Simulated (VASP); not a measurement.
# Li3Ca (P1) in VASP: further runs, part 2 of 2

VASP 6.6.1. Earlier steps stand in the parts before.

## Step 4: Single point, PBEsol+D3(BJ)

This run uses another cell than the first one, of 26.49 Å³/atom.

Contents of INCAR:

```
  PREC = Accurate
  ENCUT = 650
  EDIFF = 1E-6
  ISMEAR = -1
  SIGMA = 0.1
  LREAL = F
  LASPH = T
  NELM = 120
  ALGO = Normal
  ISIF = 2
  LWAVE = F
  LCHARG = F
  GGA = PS
  IVDW = 12
  NBANDS = 29
  GGA_COMPAT = F
```

Contents of KPOINTS:

```
Automatic mesh
0
Gamma
  3 3 3
```

Contents of POSCAR:

```
Li3Ca
1.0
   -4.6581250000      4.6581250000      9.7668150000
    2.3290620000     -2.3290620000      4.8834080000
    2.3290620000      2.3290620000     -4.8834080000
Li Ca
6 2
Direct
    0.3738639181      0.2516169014      0.5119436494
    0.1252125081      0.7456564120      0.4990895476
    0.2514138688      0.4993457570      0.0002743594
    0.8731067390      0.2500347044      0.4930242304
    0.6261228122      0.7439835542      0.4979710716
    0.7569969521      0.5008404360      0.0068774468
   -0.0016349873     -0.0016665401     -0.0068269973
    0.5002581675      0.0040256879      0.0051492833
```

Potentials or basis: VASP PAW PBE potentials, release 64 (Li_sv, Ca_sv).

On the command line:

```bash
$ cat potpaw_PBE.64/Li_sv/POTCAR potpaw_PBE.64/Ca_sv/POTCAR > POTCAR
$ mpirun -np 1 vasp_std > vasp.out
```

OUTCAR:

```text
PREC = Accurate
   ENCUT = 650
   EDIFF = 1E-6
   ISMEAR = -1
   LREAL = F
   LASPH = T
   NELM = 120
   ISIF = 2
   GGA = PS
   IVDW = 12
 IVDW          = 12

 ion  position               nearest neighbor table
   1  0.374  0.252  0.512-
   2  0.125  0.746  0.499-
   3  0.251  0.499  0.000-
   4  0.873  0.250  0.493-
   5  0.626  0.744  0.498-
   6  0.757  0.501  0.007-
   7  0.998  0.998  0.993-
   8  0.500  0.004  0.005-

  LATTYP: Found a base centered monoclinic cell.
 ALAT       =    10.8207584751
 B/A-ratio  =     0.4304803596
 C/A-ratio  =     0.8609608117
 COS(beta)  =    -0.4304804565

  Lattice vectors:

 A1 = (  -2.3290620000,  -2.3290620000,   4.8834080000)
 A2 = (   2.3290620000,  -2.3290620000,   4.8834080000)
 A3 = (  -0.0000010000,   9.3162490000,  -0.0000010000)

Analysis of symmetry for initial positions (statically):
=====================================================================
 Subroutine PRICEL returns:
 Original cell was already a primitive cell.

 Routine SETGRP: Setting up the symmetry group for a
 base centered monoclinic supercell.

 Subroutine GETGRP returns: Found  1 space group operations
 (whereof  1 operations were pure point group operations)
 out of a pool of  4 trial point group operations.

The static configuration has the point symmetry C_1 .

Analysis of symmetry for dynamics (positions and initial velocities):
=====================================================================
 Subroutine PRICEL returns:
 Original cell was already a primitive cell.
[... 125 lines left out ...]
   EFERMI_NEDOS =   21; number of points for ismear=-14 and -15
   IALGO  =     38    algorithm
   IMIX   =      4    mixing-type and parameters
     AMIX     =   0.40;   BMIX     =  1.00
     AMIX_MAG =   1.60;   BMIX_MAG =  1.00
  volume/ion in A,a.u.               =      26.49       178.76
  Fermi-wavevector in a.u.,A,eV,Ry     =   0.923161  1.744522 11.595253  0.852227
  Thomas-Fermi vector in A             =   2.048768
   LORBIT       =      0    0 simple, 1 ext, 2 COOP (PROOUT), +10 PAW based schemes
   GGA     = PS    functional components
   LHFCALC =     F    Hartree Fock is set to
   AEXX    =    0.0000 exact exchange contribution
   IVDW    =    12    specifies the selected vdW correction
   LEPSILON=     F    determine dielectric tensor
   LRPA    =     F    only Hartree local field effects (RPA)
 non-spin polarized calculation
  energy-cutoff  :      650.00
  volume of cell :      211.92
 maximum number of plane-waves:      8002
 NGX is ok and might be reduce to    98
   NGX = 49   NGY = 25   NGZ = 25

 number of electron      38.0000000 magnetization

 Free energy of the ion-electron system (eV)
  ---------------------------------------------------
  ext. energy  EPLUGINS =         0.00000000
  ---------------------------------------------------
  free energy    TOTEN  =       -15.76497945 eV

  energy without entropy =      -15.57326073  energy(sigma->0) =      -15.66912009

 E-fermi :   0.9865     XC(G=0):  -7.2618

 val. band max:        0.9403007313   @ k =  -0.0000   0.3333   0.0000
 cond. band min:       1.0596827452   @ k =  -0.0000   0.3333   0.0000
 fundamental gap:      0.1193820139
 Fermi energy:         0.9865020716

 k-point     1 :       0.0000    0.0000    0.0000
  band No.  band energies     occupation
      1     -44.9997      2.00000
      2     -44.9917      2.00000
      3     -44.9794      2.00000
      4     -44.9718      2.00000
      5     -44.8669      2.00000
      6     -44.8657      2.00000
[... 437 lines left out ...]
     28       3.5300      0.00000
     29       3.9986      0.00000

------------------------ aborting loop because EDIFF is reached ----------------------------------------

 Edisp (eV)   -1.32846

 E8    (eV) :    -0.8943

  FORCE on cell =-STRESS in cart. coord.  units (eV):
  Direction    XX          YY          ZZ          XY          YZ          ZX
  --------------------------------------------------------------------------------------
  -------------------------------------------------------------------------------------
  Total      -0.89661    -2.31590    -2.41287    -0.00009     0.18109     0.07828
  in kB      -6.77856   -17.50877   -18.24184    -0.00071     1.36912     0.59182
  external pressure =      -14.18 kB  Pullay stress =        0.00 kB

 VOLUME and BASIS-vectors are now :
 -----------------------------------------------------------------------------
  energy-cutoff  :      650.00
  volume of cell :      211.92
      direct lattice vectors                 reciprocal lattice vectors
    -4.658125000  4.658125000  9.766815000     0.000000000  0.107339343  0.051193754
     2.329062000 -2.329062000  4.883408000     0.214678699  0.000000034  0.102387529
     2.329062000  2.329062000 -4.883408000     0.214678699  0.214678699  0.000000000

 POSITION                                       TOTAL-FORCE (eV/Angst)
 -----------------------------------------------------------------------------------
      0.03688      2.34782      2.38018        -0.038346     -0.003110      0.086429
      2.31583      0.00899      2.42701         0.009315     -0.011805      0.038753
     -0.00747      0.00875      4.89268         0.023612     -0.031673     -0.018811
     -2.33641      4.63298      7.34085        -0.008189      0.019061     -0.001012
     -0.02397      2.34358      7.31660         0.041651     -0.011380      0.013940
     -2.34368      2.37572      9.80567         0.027271     -0.091425     -0.015342
     -0.01217      4.63849      9.77605         0.003159      0.067090     -0.031001
     -2.30890      2.33288      4.88044        -0.058472      0.063241     -0.072956
 -----------------------------------------------------------------------------------
    total drift:                                0.000371      0.000359     -0.000242

  FREE ENERGIE OF THE ION-ELECTRON SYSTEM (eV)
  ---------------------------------------------------
  free  energy   TOTEN  =       -17.0934360606 eV

  energy  without entropy=      -16.9017173363  energy(sigma->0) =      -16.99757670
```

OSZICAR:

```text
N       E                     dE             d eps       ncg     rms          rms(c)
DAV:   1     0.324521585168E+03    0.32452E+03   -0.18503E+04   812   0.145E+03
DAV:   2     0.238026796346E+02   -0.30072E+03   -0.29360E+03   817   0.401E+02
DAV:   3    -0.795790286490E+01   -0.31761E+02   -0.31248E+02  1426   0.810E+01
DAV:   4    -0.146945202112E+02   -0.67366E+01   -0.66762E+01  1416   0.430E+01
DAV:   5    -0.158271614739E+02   -0.11326E+01   -0.11324E+01  1364   0.114E+01    0.377E+00
DAV:   6    -0.157935092065E+02    0.33652E-01   -0.21460E-01  1174   0.306E+00    0.213E+00
DAV:   7    -0.157646891957E+02    0.28820E-01   -0.81828E-02  1310   0.164E+00    0.116E-01
DAV:   8    -0.157649863447E+02   -0.29715E-03   -0.75189E-03  1320   0.431E-01    0.110E-01
DAV:   9    -0.157649889569E+02   -0.26122E-05   -0.74084E-04  1200   0.173E-01    0.392E-02
DAV:  10    -0.157649800437E+02    0.89133E-05   -0.21507E-04  1360   0.530E-02    0.965E-03
DAV:  11    -0.157649787166E+02    0.13270E-05   -0.83747E-06  1032   0.136E-02    0.766E-03
DAV:  12    -0.157649794495E+02   -0.73286E-06   -0.12840E-06   712   0.780E-03
   1 F= -.17093436E+02 E0= -.16997577E+02  d E =-.191719E+00
```

Wall time 2.8 min (1 thread of Intel Xeon Platinum 8259CL at 2.50GHz (Skylake/Cascade Lake), shared host); peak memory 0.52 GiB.

Results:

| Quantity | Value |
| --- | --- |
| Free energy | -17.0934 eV |
| Pressure | -1.4 GPa |
| Largest force | 0.113 eV/Å |
| Band gap on the k mesh | zero (bands 19 and 20 overlap by 1.15 eV) |
| Dispersion energy per atom | -0.166 eV |

Forces on the atoms (eV/Å):
```
Li  -0.038 -0.003  0.086
Li   0.009 -0.012  0.039
Li   0.024 -0.032 -0.019
Li  -0.008  0.019 -0.001
Li   0.042 -0.011  0.014
Li   0.027 -0.091 -0.015
Ca   0.003  0.067 -0.031
Ca  -0.058  0.063 -0.073
```

Stress tensor (GPa, compression positive):
```
-0.68  0.00  0.06
 0.00 -1.75  0.14
 0.06  0.14 -1.82
```

Caveat: the k points lie up to 0.50 Å⁻¹ apart, too coarse for converged energies and pressures of a metal; three body term missing; the PAW data sets were made with another functional, which shifts forces and pressure a little.

## Step 5: The runs side by side

| cell | gap on the mesh (eV) | pressure (GPa) | largest force (eV/Å) |
| --- | --- | --- | --- |
| a = 11.796, b = 5.898, c = 5.898 Å, angles 133.4, 133.4, 68.0°, 8 atoms, atomic positions A | none | -1.5 | 0.04 |
| a = 11.789, b = 5.895, c = 5.895 Å, angles 133.4, 133.4, 68.0°, 8 atoms, atomic positions B | none | -1.4 | 0.08 |
| a = 11.781, b = 5.890, c = 5.890 Å, angles 133.4, 133.4, 68.0°, 8 atoms, atomic positions C | none | -1.4 | 0.11 |

Alike in all rows: task single point; level PBEsol+D3(BJ); potentials or basis VASP PAW PBE potentials, release 64 (Li_sv, Ca_sv); no spin polarisation; k mesh 3 × 3 × 3; cutoff (eV) 650; smearing fermi-dirac 0.1 eV.

Caveats: all runs use coarse meshes; three body term missing; the PAW data sets were made with another functional, which shifts forces and pressure a little.

Total energies depend on the potentials used, so only differences within one code and one set of settings carry meaning.
